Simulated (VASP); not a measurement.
# AlOs (Fd-3m) in VASP: notebook

AlOs is run at these levels: PBE; tasks: single point, relaxation of cell and atoms.

Program: VASP 6.6.1. These are calculated values, not measurements. Logs are shortened: lines on timing, memory, paths and dates and some standing lists are left out, and cuts for length are marked.

## Step 1: The cell of the first run

The structure is cubic, space group Fd-3m (No. 227). Conventional cell: a = 6.135 Å, b = 6.135 Å, c = 6.135 Å, α = 90.00°, β = 90.00°, γ = 90.00°. Al (site symmetry -43m) has 4 Al at 2.66 Å and 10 Os at 2.66 to 3.07 Å within 3.5 Å. Os (site symmetry -43m) has 10 Al at 2.66 to 3.07 Å and 4 Os at 2.66 Å within 3.5 Å.

## Step 2: Single point, PBE

Input file INCAR:

```
SYSTEM = AlOs
PREC     = Accurate       ! precision mode
ENCUT    = 520            ! plane-wave cutoff, eV
EDIFF    = 1E-6           ! SCF threshold, eV
ISMEAR   = 0              ! smearing method
SIGMA    = 0.1            ! smearing width, eV
LREAL    = .False.        ! projectors in reciprocal space
LASPH    = .True.         ! aspherical terms in the spheres
NELM     = 100            ! most SCF steps
ALGO     = Normal         ! electronic algorithm
ISIF     = 2              ! what is computed and relaxed
LWAVE    = .False.        ! write WAVECAR
LCHARG   = .False.        ! write CHGCAR
GGA      = PE             ! functional
NBANDS   = 19             ! bands
```

Input file KPOINTS:

```
Automatic mesh
0
Gamma
  14 14 14
  0 0 0
```

Input file POSCAR:

```
AlOs
1.0
    0.0000000000      3.0673453989      3.0673453989
    3.0673453989      0.0000000000      3.0673453989
    3.0673453989      3.0673453989      0.0000000000
Al Os
2 2
Direct
    0.5000000000      0.5000000000      0.5000000000
    0.7500000000      0.7500000000      0.7500000000
    0.0000000000      0.0000000000      0.0000000000
    0.2500000000      0.2500000000      0.2500000000
```

Potentials or basis: VASP PAW PBE potentials, release 64 (Al, Os).

On the command line:

```bash
> cat potpaw_PBE.64/Al/POTCAR potpaw_PBE.64/Os/POTCAR > POTCAR
> mpirun -np 1 vasp_std > vasp.out
```

OUTCAR:

```text
SYSTEM = AlOs
   PREC = Accurate
   ENCUT = 520
   EDIFF = 1E-6
   ISMEAR = 0
   LREAL = .False.
   LASPH = .True.
   NELM = 100
   ISIF = 2
   GGA = PE

 ion  position               nearest neighbor table
   1  0.500  0.500  0.500-   4 2.66   4 2.66   4 2.66   2 2.66   2 2.66   2 2.66   4 2.66   2 2.66
                             3 3.07   3 3.07   3 3.07   3 3.07   3 3.07   3 3.07
   2  0.750  0.750  0.750-   1 2.66   1 2.66   1 2.66   3 2.66   3 2.66   3 2.66   3 2.66   1 2.66
                             4 3.07   4 3.07   4 3.07   4 3.07   4 3.07   4 3.07
   3  0.000  0.000  0.000-   2 2.66   2 2.66   2 2.66   4 2.66   4 2.66   4 2.66   4 2.66   2 2.66
                             1 3.07   1 3.07   1 3.07   1 3.07   1 3.07   1 3.07
   4  0.250  0.250  0.250-   3 2.66   3 2.66   3 2.66   1 2.66   1 2.66   1 2.66   3 2.66   1 2.66
                             2 3.07   2 3.07   2 3.07   2 3.07   2 3.07   2 3.07

  LATTYP: Found a face centered cubic cell.
 ALAT       =     6.1346907978

  Lattice vectors:

 A1 = (   0.0000000000,   3.0673453989,   3.0673453989)
 A2 = (   3.0673453989,   0.0000000000,   3.0673453989)
 A3 = (   3.0673453989,   3.0673453989,   0.0000000000)

Analysis of symmetry for initial positions (statically):
=====================================================================
 Subroutine PRICEL returns:
 Original cell was already a primitive cell.

 Routine SETGRP: Setting up the symmetry group for a
 face centered cubic supercell.

 Subroutine GETGRP returns: Found 48 space group operations
 (whereof 24 operations were pure point group operations)
 out of a pool of 48 trial point group operations.

The static configuration has the point symmetry T_d .
 The point group associated with its full space group is O_h .

Analysis of symmetry for dynamics (positions and initial velocities):
=====================================================================
 Subroutine PRICEL returns:
 Original cell was already a primitive cell.

 Routine SETGRP: Setting up the symmetry group for a
 face centered cubic supercell.

 Subroutine GETGRP returns: Found 48 space group operations
 (whereof 24 operations were pure point group operations)
 out of a pool of 48 trial point group operations.

The dynamic configuration has the point symmetry T_d .
 The point group associated with its full space group is O_h .

 Subroutine INISYM returns: Found 48 space group operations
 (whereof 24 operations are pure point group operations),
 and found     1 'primitive' translations

----------------------------------------------------------------------------------------

                                     Primitive cell

[... 98 lines left out ...]
   IBRION =     -1    ionic relax: 0-MD 1-quasi-New 2-CG
   NFREE  =      0    steps in history (QN), initial steepest desc. (CG)
   ISIF   =      2    stress and relaxation
   ISYM   =      2    0-nonsym 1-usesym 2-fastsym
   POTIM  = 0.5000    time-step for ionic-motion
   TEBEG  =    0.0;   TEEND  =   0.0 temperature during run
   PSTRESS=    0.0 pullay stress
   NELECT =      22.0000    total number of electrons
   NUPDOWN=      -1.0000    fix difference up-down
   EMIN   =  10.00;   EMAX   =-10.00  energy-range for DOS
   EFERMI =   0.00;   METHOD = LEGACY
   ISMEAR =     0;   SIGMA  =   0.10  broadening in eV -4-tet -1-fermi 0-gaus
   EFERMI_NEDOS =   21; number of points for ismear=-14 and -15
   IALGO  =     38    algorithm
   IMIX   =      4    mixing-type and parameters
     AMIX     =   0.40;   BMIX     =  1.00
     AMIX_MAG =   1.60;   BMIX_MAG =  1.00
  volume/ion in A,a.u.               =      14.43        97.38
  Fermi-wavevector in a.u.,A,eV,Ry     =   1.186979  2.243065 19.169509  1.408919
  Thomas-Fermi vector in A             =   2.323140
   LORBIT       =      0    0 simple, 1 ext, 2 COOP (PROOUT), +10 PAW based schemes
   GGA     = PE    functional components
   LHFCALC =     F    Hartree Fock is set to
   AEXX    =    0.0000 exact exchange contribution
   IVDW    =     0    specifies the selected vdW correction
   LEPSILON=     F    determine dielectric tensor
   LRPA    =     F    only Hartree local field effects (RPA)
 non-spin polarized calculation
 Gauss-broadening in eV      SIGMA  =   0.10
  energy-cutoff  :      520.00
  volume of cell :       57.72
 maximum number of plane-waves:      1588
   NGX = 17   NGY = 17   NGZ = 17

 number of electron      21.9999999 magnetization

 Free energy of the ion-electron system (eV)
  ---------------------------------------------------
  ext. energy  EPLUGINS =         0.00000000
  ---------------------------------------------------
  free energy    TOTEN  =       -29.75768403 eV

  energy without entropy =      -29.73954227  energy(sigma->0) =      -29.74861315

 E-fermi :   9.2815     XC(G=0): -12.2804

 val. band max:        9.2802331097   @ k =   0.5000   0.2857   0.1429
 cond. band min:       9.2823734367   @ k =   0.5000   0.2143   0.0714
 fundamental gap:      0.0021403271
 Fermi energy:         9.2814683834

 k-point     1 :       0.0000    0.0000    0.0000
  band No.  band energies     occupation
      1      -2.2543      2.00000
      2       4.5863      2.00000
      3       4.5863      2.00000
      4       4.7322      2.00000
      5       4.7322      2.00000
      6       4.7322      2.00000
[... 505 lines left out ...]
      6       5.3215      2.00000
[... 11 lines left out ...]
     18      14.7762      0.00000
     19      15.8216      0.00000

 [... further k-points ...]

------------------------ aborting loop because EDIFF is reached ----------------------------------------

  FORCE on cell =-STRESS in cart. coord.  units (eV):
  Direction    XX          YY          ZZ          XY          YZ          ZX
  --------------------------------------------------------------------------------------
  -------------------------------------------------------------------------------------
  Total        0.0188568      0.0188568      0.0188568      0.0000000      0.0000000     -0.0000000
  in kB        0.5234331      0.5234331      0.5234331      0.0000000      0.0000000     -0.0000000
  external PRESSURE =       0.5234331 kB  Pullay stress =       0.0000000 kB

 VOLUME and BASIS-vectors are now :
 -----------------------------------------------------------------------------
  energy-cutoff  :      520.00
  volume of cell :       57.72
      direct lattice vectors                 reciprocal lattice vectors
     0.000000000  3.067345399  3.067345399    -0.163007401  0.163007401  0.163007401
     3.067345399  0.000000000  3.067345399     0.163007401 -0.163007401  0.163007401
     3.067345399  3.067345399  0.000000000     0.163007401  0.163007401 -0.163007401

 POSITION                                       TOTAL-FORCE (eV/Angst)
 -----------------------------------------------------------------------------------
      3.06735      3.06735      3.06735        -0.000000     -0.000000     -0.000000
      4.60102      4.60102      4.60102         0.000000      0.000000      0.000000
      0.00000      0.00000      0.00000        -0.000000     -0.000000     -0.000000
      1.53367      1.53367      1.53367         0.000000      0.000000      0.000000
 -----------------------------------------------------------------------------------
    total drift:                                0.000000      0.000000      0.000000

  FREE ENERGIE OF THE ION-ELECTRON SYSTEM (eV)
  ---------------------------------------------------
  free  energy   TOTEN  =       -29.7576840309 eV

  energy  without entropy=      -29.7395422731  energy(sigma->0) =      -29.74861315
```

OSZICAR:

```text
N       E                     dE             d eps       ncg     rms          rms(c)
DAV:   1     0.952513442396E+02    0.95251E+02   -0.95425E+03  4064   0.103E+03
DAV:   2    -0.230476497463E+02   -0.11830E+03   -0.10985E+03  4033   0.282E+02
DAV:   3    -0.312723473865E+02   -0.82247E+01   -0.79082E+01  5133   0.575E+01
DAV:   4    -0.314454306108E+02   -0.17308E+00   -0.17206E+00  4533   0.917E+00
DAV:   5    -0.314484577202E+02   -0.30271E-02   -0.30263E-02  4820   0.127E+00    0.205E+01
DAV:   6    -0.300074819910E+02    0.14410E+01   -0.58463E+00  5723   0.154E+01    0.642E+00
DAV:   7    -0.298223161106E+02    0.18517E+00   -0.43097E-01  4360   0.448E+00    0.484E+00
DAV:   8    -0.297581146436E+02    0.64201E-01   -0.80335E-02  4475   0.166E+00    0.331E-01
DAV:   9    -0.297577775314E+02    0.33711E-03   -0.49062E-03  4532   0.464E-01    0.138E-01
DAV:  10    -0.297576820216E+02    0.95510E-04   -0.33187E-04  4910   0.127E-01    0.353E-02
DAV:  11    -0.297576853800E+02   -0.33583E-05   -0.23541E-05  4621   0.306E-02    0.616E-03
DAV:  12    -0.297576843604E+02    0.10196E-05   -0.82454E-07  2764   0.606E-03    0.469E-03
DAV:  13    -0.297576840309E+02    0.32948E-06   -0.13489E-07  2396   0.339E-03
   1 F= -.29757684E+02 E0= -.29748613E+02  d E =-.181418E-01
```

It took 76 s on 1 thread of Intel Xeon Platinum 8488C (Sapphire Rapids), shared host; peak memory 0.25 GiB.

What came out:

```yaml
Free_energy: -29.7577 eV
Pressure: 0.1 GPa
Band_gap_on_the_k_mesh: zero (band 11 reaches 10.02 eV, above the bottom of band 12 at 8.77 eV)
```

Levels at points of the mesh, in eV from the Fermi level:
```csv
k point,band 9,band 10,band 11,band 12,band 13,band 14
"(0.00, 0.00, 0.00)",-3.34,0.67,0.67,2.38,2.47,2.47
"(0.50, 0.00, 0.00)",-1.61,-1.28,-0.45,-0.45,2.09,2.92
"(0.50, 0.50, 0.00)",-2.28,-2.28,-0.41,-0.41,0.20,0.20
```

Caveat: spin-orbit coupling is left out, which moves the levels of the heavy elements.

## Step 3: Relaxation of cell and atoms, PBE

Input file INCAR:

```
PREC = Accurate ; ENCUT = 600
EDIFF = 1E-6 ; ISMEAR = 0
SIGMA = 0.1 ; LREAL = F
LASPH = T ; NELM = 100
ALGO = Normal ; ISIF = 3
LWAVE = F ; LCHARG = F
GGA = PE ; IBRION = 2
NSW = 100 ; EDIFFG = -0.01
```

Input file KPOINTS:

```
regular mesh
0
Gamma
  14 14 14
```

Input file POSCAR:

```
AlOs
1.0
    0.0000000000      3.0678501689      3.0678501689
    3.0678501689      0.0000000000      3.0678501689
    3.0678501689      3.0678501689      0.0000000000
Al Os
2 2
Direct
    0.5000000000      0.5000000000      0.5000000000
    0.7500000000      0.7500000000      0.7500000000
    0.0000000000      0.0000000000      0.0000000000
    0.2500000000      0.2500000000      0.2500000000
```

Potentials or basis: VASP PAW PBE potentials, release 64 (Al, Os).

On the command line:

```bash
> cat potpaw_PBE.64/Al/POTCAR potpaw_PBE.64/Os/POTCAR > POTCAR
> mpirun -np 1 vasp_std > vasp.out
```

Wall time 2.1 min (1 thread of Intel Xeon Platinum 8488C (Sapphire Rapids), shared host); peak memory 0.28 GiB.

It converged, with:

```
Free energy             : -29.7587 eV
Pressure after relaxing : 0.0 GPa
Band gap on the k mesh  : zero (band 11 reaches 10.01 eV, above the bottom of band 12 at 8.76 eV)
```

Final structure:
```xyz
4
Lattice="0.0000 3.0679 3.0679 3.0679 0.0000 3.0679 3.0679 3.0679 0.0000" Properties=species:S:1:pos:R:3 pbc="T T T"
Al    3.0679    3.0679    3.0679
Al    4.6018    4.6018    4.6018
Os    0.0000    0.0000    0.0000
Os    1.5339    1.5339    1.5339
```

Levels at points of the mesh, in eV from the Fermi level:
```tsv
k point	band 8	band 9	band 10	band 11	band 12	band 13	band 14	band 15
(0.00, 0.00, 0.00)	-3.34	-3.34	0.66	0.66	2.37	2.47	2.47	2.47
(0.50, 0.00, 0.00)	-1.61	-1.61	-1.28	-0.45	-0.45	2.09	2.92	2.92
(0.50, 0.50, 0.00)	-2.73	-2.28	-2.28	-0.41	-0.41	0.20	0.20	3.62
```

Caveat: the relaxation stopped at its first step, so nothing moved; spin-orbit coupling is left out, which moves the levels of the heavy elements.

[end of part 1 of 2]
